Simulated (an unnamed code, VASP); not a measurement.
**TiNi in two plane-wave programs**

One calculation is typed for both programs; each brings its own data sets. How far apart do they land? The cell is taken from a series of runs on this material, whose earlier steps may have relaxed, scaled, displaced or heated it; both programs get it as it stands.

Calculated with the unnamed code; plane waves, with VASP 6.6.1 beside it; PBEsol.

## 1. Set-up

The structure is cubic, space group Pm-3m (No. 221). Conventional cell: a = 2.970 Å, b = 2.970 Å, c = 2.970 Å, α = 90.00°, β = 90.00°, γ = 90.00°. Nearest to Ti lie 8 Ni at 2.57 Å. Nearest to Ni lie 8 Ti at 2.57 Å. Farther neighbours are not listed.

Coordinates:

```xyz
2
Lattice="2.9701 0.0000 0.0000 0.0000 2.9701 0.0000 0.0000 0.0000 2.9701" Properties=species:S:1:pos:R:3 pbc="T T T"
Ti    1.4850    1.4850    1.4850
Ni    0.0000    0.0000    0.0000
```

## 2. VASP: relaxation of cell and atoms, PBEsol

The relaxed volume is the usual yardstick between codes: in a stiff, nearly cubic crystal its relative difference is about their pressure difference at one cell divided by the bulk modulus.

Lines of VASP's logs that name or quote its potential files are left out.

The input, INCAR:

```
SYSTEM = TiNi
PREC = Accurate
ENCUT = 600
EDIFF = 1E-07
NELM = 120
ISMEAR = 1
SIGMA = 0.15
LREAL = .FALSE.
ALGO = Normal
GGA = PS
NBANDS = 17
LASPH = .TRUE.
LORBIT = 11
LWAVE = .FALSE.
LCHARG = .FALSE.
ISIF = 3
IBRION = 2
NSW = 80
EDIFFG = -0.005
GGA_COMPAT = .FALSE.
NELMIN = 4
KPAR = 2
```

The input, POSCAR:

```
TiNi
1.0
    2.9700800000      0.0000000000      0.0000000000
    0.0000000000      2.9700800000      0.0000000000
    0.0000000000      0.0000000000      2.9700800000
Ti Ni
1 1
Direct
    0.5000000000      0.5000000000      0.5000000000
    0.0000000000      0.0000000000      0.0000000000
```

The input, KPOINTS:

```
Automatic mesh
0
Gamma
12 12 12
0 0 0
```

Potentials, in the order of the species: Ti_sv and Ni (PBE family, release 64).

Started as:

```sh
> mpirun -np 2 vasp_std
```

Numbers of over 12 decimals in the logs are rounded to 6 here.

What it wrote:

```text
[banner, memory and clock lines left out]
running    2 mpi-ranks, on    1 nodes
 distrk:  each k-point on    1 cores,    2 groups
 distr:  one band on    1 cores,    1 groups

 POSCAR found type information on POSCAR TiNi
 POSCAR found :  2 types and       2 ions
|                                                                             |
|               ----> ADVICE to this user running VASP <----                  |
|                                                                             |
|     You enforced a specific xc type in the INCAR file but a different       |
|     [... a line on the potential file left out ...]
|     I HOPE YOU KNOW WHAT YOU ARE DOING!                                     |
|                                                                             |

 LDA part: xc-table for (Slater+PW92), standard interpolation
 POSCAR, INCAR and KPOINTS ok, starting setup
 FFT: planning ... GRIDC
 FFT: planning ... GRID_SOFT
 FFT: planning ... GRID
 WAVECAR not read
 entering main loop
       N       E                     dE             d eps       ncg     rms          rms(c)
DAV:   1     0.176226005495E+03    0.17623E+03   -0.12314E+04  2928   0.189E+03
DAV:   2    -0.325578413612E+01   -0.17948E+03   -0.17574E+03  2902   0.395E+02
DAV:   3    -0.172688604799E+02   -0.14013E+02   -0.13829E+02  4547   0.106E+02
DAV:   4    -0.178053742948E+02   -0.53651E+00   -0.53002E+00  3431   0.168E+01
DAV:   5    -0.178250696568E+02   -0.19695E-01   -0.19684E-01  3705   0.303E+00    0.142E+01
DAV:   6    -0.161147266826E+02    0.17103E+01   -0.16566E+01  3152   0.624E+01    0.887E+00
DAV:   7    -0.165731427446E+02   -0.45842E+00   -0.14698E+01  3598   0.495E+01    0.161E+01
DAV:   8    -0.152117880400E+02    0.13614E+01   -0.96844E+00  3653   0.332E+01    0.161E+00
DAV:   9    -0.152100543958E+02    0.17336E-02   -0.26843E-01  4122   0.661E+00    0.153E+00
DAV:  10    -0.152007841366E+02    0.92703E-02   -0.51655E-02  3765   0.307E+00    0.368E-01
DAV:  11    -0.152004121624E+02    0.37197E-03   -0.32405E-03  3534   0.611E-01    0.162E-01
DAV:  12    -0.152002442526E+02    0.16791E-03   -0.66457E-04  4072   0.267E-01    0.296E-02
DAV:  13    -0.152002381154E+02    0.61372E-05   -0.27360E-05  2975   0.513E-02    0.215E-02
DAV:  14    -0.152002347563E+02    0.33591E-05   -0.94950E-06  3645   0.319E-02    0.538E-03
DAV:  15    -0.152002343840E+02    0.37237E-06   -0.80501E-07  3513   0.122E-02    0.200E-03
DAV:  16    -0.152002343728E+02    0.11206E-07   -0.66111E-08  1521   0.316E-03
   1 F= -.15200234E+02 E0= -.15198840E+02  d E =-.152002E+02
 curvature:   0.00 expect dE= 0.000E+00 dE for cont linesearch  0.000E+00
 trial: gam= 0.00000 g(F)=  0.000E+00 g(S)=  0.176E-03 ort = 0.000E+00 (trialstep = 0.100E+01)
 search vector abs. value=  0.176E-03
 bond charge predicted
       N       E                     dE             d eps       ncg     rms          rms(c)
DAV:   1    -0.152053149154E+02   -0.50805E-02   -0.81557E-02  3217   0.414E+00    0.677E-01
DAV:   2    -0.152153104665E+02   -0.99956E-02   -0.10812E-01  3109   0.472E+00    0.129E+00
DAV:   3    -0.152004793033E+02    0.14831E-01   -0.65203E-02  3594   0.368E+00    0.198E-01
DAV:   4    -0.152001749766E+02    0.30433E-03   -0.13169E-03  3986   0.401E-01    0.685E-02
DAV:   5    -0.152001896458E+02   -0.14669E-04   -0.19321E-04  3976   0.777E-02    0.445E-02
DAV:   6    -0.152002211246E+02   -0.31479E-04   -0.67678E-05  4550   0.563E-02    0.149E-02
DAV:   7    -0.152002252893E+02   -0.41648E-05   -0.14710E-05  4182   0.271E-02    0.297E-03
DAV:   8    -0.152002256191E+02   -0.32975E-06   -0.11659E-06  3338   0.815E-03    0.119E-03
DAV:   9    -0.152002256013E+02    0.17732E-07   -0.54192E-08  1737   0.255E-03
   2 F= -.15200226E+02 E0= -.15198854E+02  d E =0.877143E-05
 trial-energy change:    0.000009  1 .order    0.000008   -0.000176    0.000192
 step:   0.4752(harm=  0.4781)  dis= 0.00000  next Energy=   -15.200276 (dE=-0.418E-04)
 bond charge predicted
       N       E                     dE             d eps       ncg     rms          rms(c)
DAV:   1    -0.152016710699E+02   -0.14455E-02   -0.22499E-02  3233   0.218E+00    0.352E-01
DAV:   2    -0.152043426394E+02   -0.26716E-02   -0.29463E-02  3110   0.244E+00    0.680E-01
DAV:   3    -0.152003563833E+02    0.39863E-02   -0.19202E-02  3619   0.193E+00    0.108E-01
DAV:   4    -0.152002657108E+02    0.90672E-04   -0.35940E-04  4011   0.214E-01    0.389E-02
DAV:   5    -0.152002673453E+02   -0.16345E-05   -0.53118E-05  4025   0.418E-02    0.241E-02
DAV:   6    -0.152002746741E+02   -0.73288E-05   -0.17777E-05  4693   0.276E-02    0.975E-03
DAV:   7    -0.152002753716E+02   -0.69751E-06   -0.43183E-06  4153   0.173E-02    0.132E-03
DAV:   8    -0.152002753727E+02   -0.10991E-08   -0.33137E-07  2656   0.416E-03
   3 F= -.15200275E+02 E0= -.15198892E+02  d E =-.409999E-04
 curvature:  -0.24 expect dE=-0.134E-06 dE for cont linesearch -0.134E-06
 trial: gam= 0.00000 g(F)=  0.747E-67 g(S)=  0.560E-06 ort =-0.994E-05 (trialstep = 0.895E+00)
 search vector abs. value=  0.560E-06
 reached required accuracy - stopping structural energy minimisation
```

From OUTCAR (step 2):

```text
ion  position               nearest neighbor table
   1  0.500  0.500  0.500-   2 2.57   2 2.57   2 2.57   2 2.57   2 2.57   2 2.57   2 2.57   2 2.57

  LATTYP: Found a simple cubic cell.
 ALAT       =     2.9700800000

 Subroutine GETGRP returns: Found 48 space group operations
 (whereof 48 operations were pure point group operations)

The static configuration has the point symmetry O_h .

 Found     84 irreducible k-points:

   k-points           NKPTS =     84   k-points in BZ     NKDIM =     84   number of bands    NBANDS=     17

   dimension x,y,z NGX =    24 NGY =   24 NGZ =   24
   dimension x,y,z NGXF=    48 NGYF=   48 NGZF=   48

   ENCUT  =  600.0 eV  44.10 Ry    6.64 a.u.   5.93  5.93  5.93*2*pi/ulx,y,z

   NELECT =      22.0000    total number of electrons

 k-points in reciprocal lattice and weights: Automatic mesh
   0.00000000  0.00000000  0.00000000       0.001
   0.08333333  0.00000000  0.00000000       0.003
   0.16666667  0.00000000  0.00000000       0.003
   0.25000000  0.00000000  0.00000000       0.003
   0.33333333  0.00000000  0.00000000       0.003
   0.41666667  0.00000000  0.00000000       0.003
   0.50000000  0.00000000  0.00000000       0.002
   0.08333333  0.08333333  0.00000000       0.007
   0.16666667  0.08333333  0.00000000       0.014
[...]
0.50000000  0.50000000  0.41666667       0.003
   0.50000000  0.50000000  0.50000000       0.001

 average (electrostatic) potential at core
       1 -71.1372       2 -81.7360

 E-fermi :   9.7458

 k-point     1 :       0.0000    0.0000    0.0000
  band No.  band energies     occupation
    ...
      6       5.7148      2.00000
      7       5.7148      2.00000
      8       7.6747      2.00000
      9       7.6747      2.00000
     10       7.6747      2.00000
     11      10.1855     -0.00027
     12      10.1855     -0.00027
     13      12.4158     -0.00000
     14      12.4158     -0.00000
     15      12.4158     -0.00000
    ...

 k-point     2 :       0.0833    0.0000    0.0000
  band No.  band energies     occupation
    ...
      6       5.7712      2.00000
      7       5.7735      2.00000
      8       7.6650      2.00000
      9       7.6650      2.00000
     10       7.6940      2.00000
     11      10.1264     -0.00196
     12      10.2090     -0.00011
     13      12.2275     -0.00000
     14      12.2275     -0.00000
     15      12.3923     -0.00000
    ...

 k-point     3 :       0.1667    0.0000    0.0000
  band No.  band energies     occupation
    ...
      6       5.9283      2.00000
      7       5.9344      2.00000
      8       7.6400      2.00000
      9       7.6400      2.00000
     10       7.7479      2.00000
     11       9.9546     -0.06411
     12      10.2487     -0.00002
     13      11.7745     -0.00000
     14      11.7745     -0.00000
     15      12.3272     -0.00000
    ...

  Total        0.0027825      0.0027825      0.0027825     -0.0000000      0.0000000     -0.0000000
  in kB        0.1704439      0.1704439      0.1704439     -0.0000000      0.0000000     -0.0000000
  external PRESSURE =       0.1704439 kB  Pullay stress =       0.0000000 kB

  energy-cutoff  :      600.00
  volume of cell :       26.16
      direct lattice vectors                 reciprocal lattice vectors
     2.968400083 -0.000000000  0.000000000     0.336881812 -0.000000000  0.000000000
     0.000000000  2.968400083  0.000000000     0.000000000  0.336881812  0.000000000
    -0.000000000  0.000000000  2.968400083    -0.000000000  0.000000000  0.336881812

 POSITION                                       TOTAL-FORCE (eV/Angst)
 -----------------------------------------------------------------------------------
      1.48420      1.48420      1.48420         0.000000      0.000000      0.000000
      0.00000      0.00000      0.00000        -0.000000      0.000000      0.000000
 -----------------------------------------------------------------------------------
    total drift:                                0.000000      0.000000     -0.000000

  FREE ENERGIE OF THE ION-ELECTRON SYSTEM (eV)
  ---------------------------------------------------
  free  energy   TOTEN  =       -15.2002753727 eV

  energy  without entropy=      -15.1961246362  energy(sigma->0) =      -15.19889179

 reached required accuracy - stopping structural energy minimisation

 total charge
# of ion       s       p       d       tot
------------------------------------------
    1        2.246   6.173   1.875  10.293
    2        0.593   0.495   8.328   9.416
--------------------------------------------------
tot          2.839   6.668  10.202  19.709

[... 3 further parts left out ...]
```

This run has no spin polarisation, so a moment on Ni, if there is one, isn't seen.

## 3. The unnamed code: relaxation of cell and atoms, PBEsol

The unnamed code runs on its default PAW (the set named soft_2) files.

The same cell, functional, mesh and smearing now go to the unnamed code, which takes its cutoff from its data sets.

The input, input.yaml:

```yaml
crystal:
  lattice:
    - [2.9700801592, 0.0, 0.0]
    - [0.0, 2.9700801592, 0.0]
    - [0.0, 0.0, 2.9700801592]
  atoms:
    - { symbol: Ti, position: [0.5, 0.5, 0.5] }
    - { symbol: Ni, position: [0.0, 0.0, 0.0] }
kpoints:
  mp_grid: { grid: [12, 12, 12] }
hamiltonian:
  xc: pbesol
scf:
  occupations: { method: methfessel_paxton, width: 0.15 }
output:
  forces: true
  stress: true
  eigenvalues: true
relax:
  adjacent_minimum: "off"
  f_tol: 0.001
  max_steps: 60
  cell: { stress_tol: 0.01 }
```

Started as:

```sh
> dft run input.yaml --threads 4 --pin off --max-ram 7168MiB --backend cpu --events-out ev --progress --plain --runs-dir out
```

What it wrote:

```text
Engine: dft, aarch64-unknown-linux-gnu
Pseudopotentials: kind: paw
Pseudopotential: Ti, paw, valence charge 12, recommended cutoff 420 eV (normal), Ti.paw
Pseudopotential: Ni, paw, valence charge 18, recommended cutoff 420 eV (normal), Ni.paw
Functional definition: PBEsol
  exchange = pbesol_x
  correlation = pbesol_c
Crystal: 2 atoms, lattice volume = 26.200 Å³
Basis set: ecut = 420 eV, 485 PW (Γ), exchange–correlation on 40×40×40 points (8 copies of the dense FFT grid, shifted against one another)
Bands: 19, of which v1, the nominal top of the filled ones, is band 15 counted from 1 (14 counted from 0)
Symmetry: 48 space group operations
Space group: Pm-3m (ITA 221), of the structure as read, at distance tolerance 3.0e-5 Å
k-points: 84 of 1728
Non-local potential: Ti, projectors of the file, l = 0: 3, l = 1: 2, l = 2: 3, l = 3: 1
Non-local potential: Ni, projectors of the file, l = 0: 3, l = 1: 2, l = 2: 3, l = 3: 1
PAW form: soft (Blöchl's): semilocal exchange-correlation on the pseudo side does not see the compensation charge
PAW frozen core: Ti, regenerated for the run's functional, and the local potential with it (the file was generated under x = pbe(κ = 0.804, μ = 0.219515), c = pbe(β = 0.066725))
PAW frozen core: Ni, regenerated for the run's functional, and the local potential with it (the file was generated under x = pbe(κ = 0.804, μ = 0.219515), c = pbe(β = 0.066725))
PAW one-centre angular grid: Ti, 590 points (default); XC on 64 Gauss nodes
PAW one-centre angular grid: Ni, 590 points (default); XC on 64 Gauss nodes
Initial density: superposition of atomic densities (neutral atoms: chi_scale 0, normalization atom), corrected by the library's trained network
Initial wavefunctions: pseudopotential atomic-orbital guess
Functional: x = pbesol(κ = 0.804, μ = 0.123457), c = pbesol(β = 0.046)
SCF iter   1: F=—  HF=-8279.616022 eV  |F-HF|=—  |Δ(HF+E_count)|=         —  Δρ=2.95e-2  dr2=1.51e-1  ethr=1.77e-3  ⟨swp⟩=4.0  Hψ=5868  notcnv=0
preconditioner: auto → none  [metal: Δε(μ)=0.014 eV  Ē_g=4.145 eV  σ=0.150 eV  W_gap=0.08  n_scr=6 (ndim 8)  ℏωp=27.1 eV  f_vac=0.000  D(μ)=3.32/eV (n_scr^D=56)  sad-step TF]
SCF iter   2: F=—  HF=-8279.602504 eV  |F-HF|=—  |Δ(HF+E_count)|=   1.35e-2  S|Δr|=    0.00e0  Δρ=9.01e-3  dr2=1.67e-2  ethr=5.04e-4  ⟨swp⟩=2.0  Hψ=2534  notcnv=0
SCF iter   3: F=—  HF=-8279.600973 eV  |F-HF|=—  |Δ(HF+E_count)|=   1.53e-3  S|Δr|=    0.00e0  Δρ=1.81e-3  dr2=6.63e-4  ethr=5.56e-5  ⟨swp⟩=1.0  Hψ=1597  notcnv=0
SCF iter   4: F=—  HF=-8279.600919 eV  |F-HF|=—  |Δ(HF+E_count)|=   5.41e-5  S|Δr|=    0.00e0  Δρ=1.81e-4  dr2=2.53e-6  ethr=2.21e-6  ⟨swp⟩=1.6  Hψ=1797  notcnv=0
SCF iter   5: F=—  HF=-8279.600941 eV  |F-HF|=—  |Δ(HF+E_count)|=   2.19e-5  S|Δr|=    0.00e0  Δρ=2.61e-5  dr2=7.55e-8  ethr=3.33e-10  ⟨swp⟩=6.4  Hψ=8301  notcnv=0
SCF iter   6: F=-8279.600941 eV  HF=-8279.600941 eV  |F-HF|=1.81e-8  |Δ(HF+E_count)|=   1.72e-8  S|Δr|=    0.00e0  Δρ=1.09e-5  dr2=1.99e-8  ethr=2.52e-10  ⟨swp⟩=5.0  Hψ=6895  notcnv=0
SCF 1 converged in 6 iterations: F = -8279.600941 eV  dr2 = 1.99e-8
  greatest PAW one-centre occupation: 1.001 electrons in one spin orbital (limit 2), on the Ni atom at site 1 (counted from 0), in its partial waves of l = 1
relax step   1: F+E_penalty+E_count = -8279.60094057 eV  Δ(F+E_penalty+E_count) = +0.000e0 eV  max|allowed force component| = 1.663e-29 eV/Å  Δτ_max = 0.0000 Å  P = -0.088 GPa  Ω = 26.200 Å³  (6 SCF iters, dr2 threshold 1.00e-7 eV, accepted)
[...]
relax step   2: F+E_penalty+E_count = -8279.60094669 eV  Δ(F+E_penalty+E_count) = -6.127e-6 eV  max|allowed force component| = 1.085e-30 eV/Å  Δτ_max = 0.0000 Å  P = -0.004 GPa  Ω = 26.188 Å³  energy of the carried Pulay correction = +2.524e-6 eV  (4 SCF iters, dr2 threshold 1.94e-8 eV, accepted)
[...]
relax step   3: F+E_penalty+E_count = -8279.60094142 eV  Δ(F+E_penalty+E_count) = +5.276e-6 eV  max|allowed force component| = 2.514e-30 eV/Å  Δτ_max = 0.0000 Å  P = -0.004 GPa  Ω = 26.188 Å³  stress off target by 4.37e-3 GPa  SCF on the basis re-selected at this cell (its energy is not comparable with the rows above)  (5 SCF iters)
basis re-selected at this cell: Δ(F+E_penalty+E_count) = +5.276e-6 eV, ΔP = +0.000 GPa vs the last step (what re-selecting the basis moved, of the pressure what is left beyond the Pulay correction that the steps carried, after the strain that the cell walked since its last selection, with what the two solves' SCF thresholds leave and, on support functions, any second-order correction that the steps lacked; it is no m [...]
SCF converged after 5 iterations
Stability not checked: this state was not tested for a lower state beside it, because cold or Methfessel-Paxton smearing, or corrected tetrahedra, fill the levels in a way that the test cannot read (fill_not_monotonic; see scf.lower_state_search)
Free energy (F): -8279.600941 eV
Harris-Foulkes:  -8279.600941 eV  (|F-HF|=0.00e0)
Internal energy: -8279.596574 eV  (E = F + TS)
E sigma→0 (E₀):  -8279.599850 eV
Entropy (-TS):   -0.004367 eV (-2.184 meV/atom)
Fermi energy:    16.723694 eV
--- Per-component energies (eV) ---
  E_band       = -437.681265
  E_kinetic    = 557.321312
  E_local      = -4530.926780  (includes V_loc(G=0)·N_el)
  E_nonlocal   = 642.820928
  E_hartree    = 1908.564050
  E_xc         = -182.564773
  E_vxc        = -232.674102  (∫ρ·V_xc dr)
  E_paw        = -2615.826455  (= ΣΔE_a)
  E_vpaw       = -691.351275  (= ΣTr[D̂ρ^β])
  E_aug_tail   = 0.000554  (compensation charges beyond the density's cutoff)
  E_ewald      = -4059.322083
  E_core_change = 0.336673  (= ΣΔE_core)
  E_smearing   = -0.004367  (= −TS)
  E_closure    = -0.000000  (closes the sum)
  Σ components = -8279.600941   (vs F -8279.600941, Δ=0.00e0)
--- Forces (eV/Å), atoms counted from 1 ---
  atom   1  Ti    -0.00000000    -0.00000000     0.00000000
  atom   2  Ni    -0.00000000    -0.00000000    -0.00000000
  max |Σ_I F_I| component: 5.49e-30 eV/Å
--- Stress (GPa, compression-positive) ---
       -0.004372      -0.000000       0.000000
       -0.000000      -0.004372       0.000000
        0.000000       0.000000      -0.004372
  P = ⅓ Tr σ = -0.0044 GPa (-0.044 kbar)
--- Band table (eV; the first three rows and the last of 84) ---
  k-point 0: bands = [... 11 lower, 14.6610, 14.6610, 14.6610, 17.1747, 17.1747, 19.4041, 19.4041, 19.4041]
  k-point 1: bands = [... 11 lower, 14.6512, 14.6512, 14.6806, 17.1149, 17.1981, 19.2135, 19.2135, 19.3804]
  k-point 2: bands = [... 11 lower, 14.6261, 14.6261, 14.7353, 16.9412, 17.2369, 18.7561, 18.7561, 19.3144]
  k-point 83: bands = [... 11 lower, 14.4703, 14.4703, 14.4703, 15.4177, 15.4177, 19.9565, 19.9565, 22.9456]
--- Relaxed structure (2 steps of the walk, 2 accepted, 1 SCFs on fresh bases) ---
  F+E_penalty+E_count = -8279.60094142 eV   max|allowed force component| = 2.514e-30 eV/Å   (the final SCF, on the basis selected at the relaxed cell)
  cell:  # Å, volume = 26.1877 Å³
    - [2.969610, 0, 0]
    - [0, 2.969610, 0.0]
    - [0, 0.0, 2.969610]
  atoms:
    - { symbol: Ti, position: [0.5, 0.5, 0.5] }
    - { symbol: Ni, position: [0, 0, 0] }
```

Run time: 2.4 s. Hardware: 4 threads of Arm Neoverse V2, shared host; peak memory 0.35 GiB.

## 4. Comparison

Known differences besides the potentials themselves: the data sets hold 30 valence electrons in the unnamed code (on its default PAW (the set named soft_2) files) and 22 in VASP; the cutoff is 420 eV in the unnamed code and 600 eV in VASP; the unnamed code makes its cores anew for this functional, VASP keeps those of its PBE data sets; the unnamed code adds a Pulay correction to the stress that steers its cell, VASP none. Total energies have different zeros and are not compared.

Compared:

```csv
quantity,unnamed code,VASP,difference
volume (Å³),26.19,26.16,+0.12 %
"edge a after relaxation, in the typed setting (Å)",2.970,2.968,+0.04 %
```

## 5. Results

```
difference in volume (relaxation of cell and atoms, PBEsol) : 0.12 %
```

The difference in volume is 0.12 % (relaxation of cell and atoms, PBEsol), within the 1.2 % picked in this series as the mark of a large difference, as far as the stopping tolerances let one tell. The data sets hold unlike numbers of valence electrons (30 in the unnamed code and 22 in VASP), so part of the differences may come from the potentials. How closely two codes agree says nothing of how well the functional describes the real material.

[Lines on the potential files, build, host, timing and source positions are cut from VASP's logs without a mark.]

[Logs are printed without paths, hosts, clocks, repeated set-up lines and the standing remarks that a program may print on its own settings, such as how far it seeks lower states.]

[Hosts, paths, dates, database ids (printed as entryN), source tags and the programs' standing remarks are cut or masked in the printed files.]

[VASP runs that did not converge can be left out without a line of their own.]
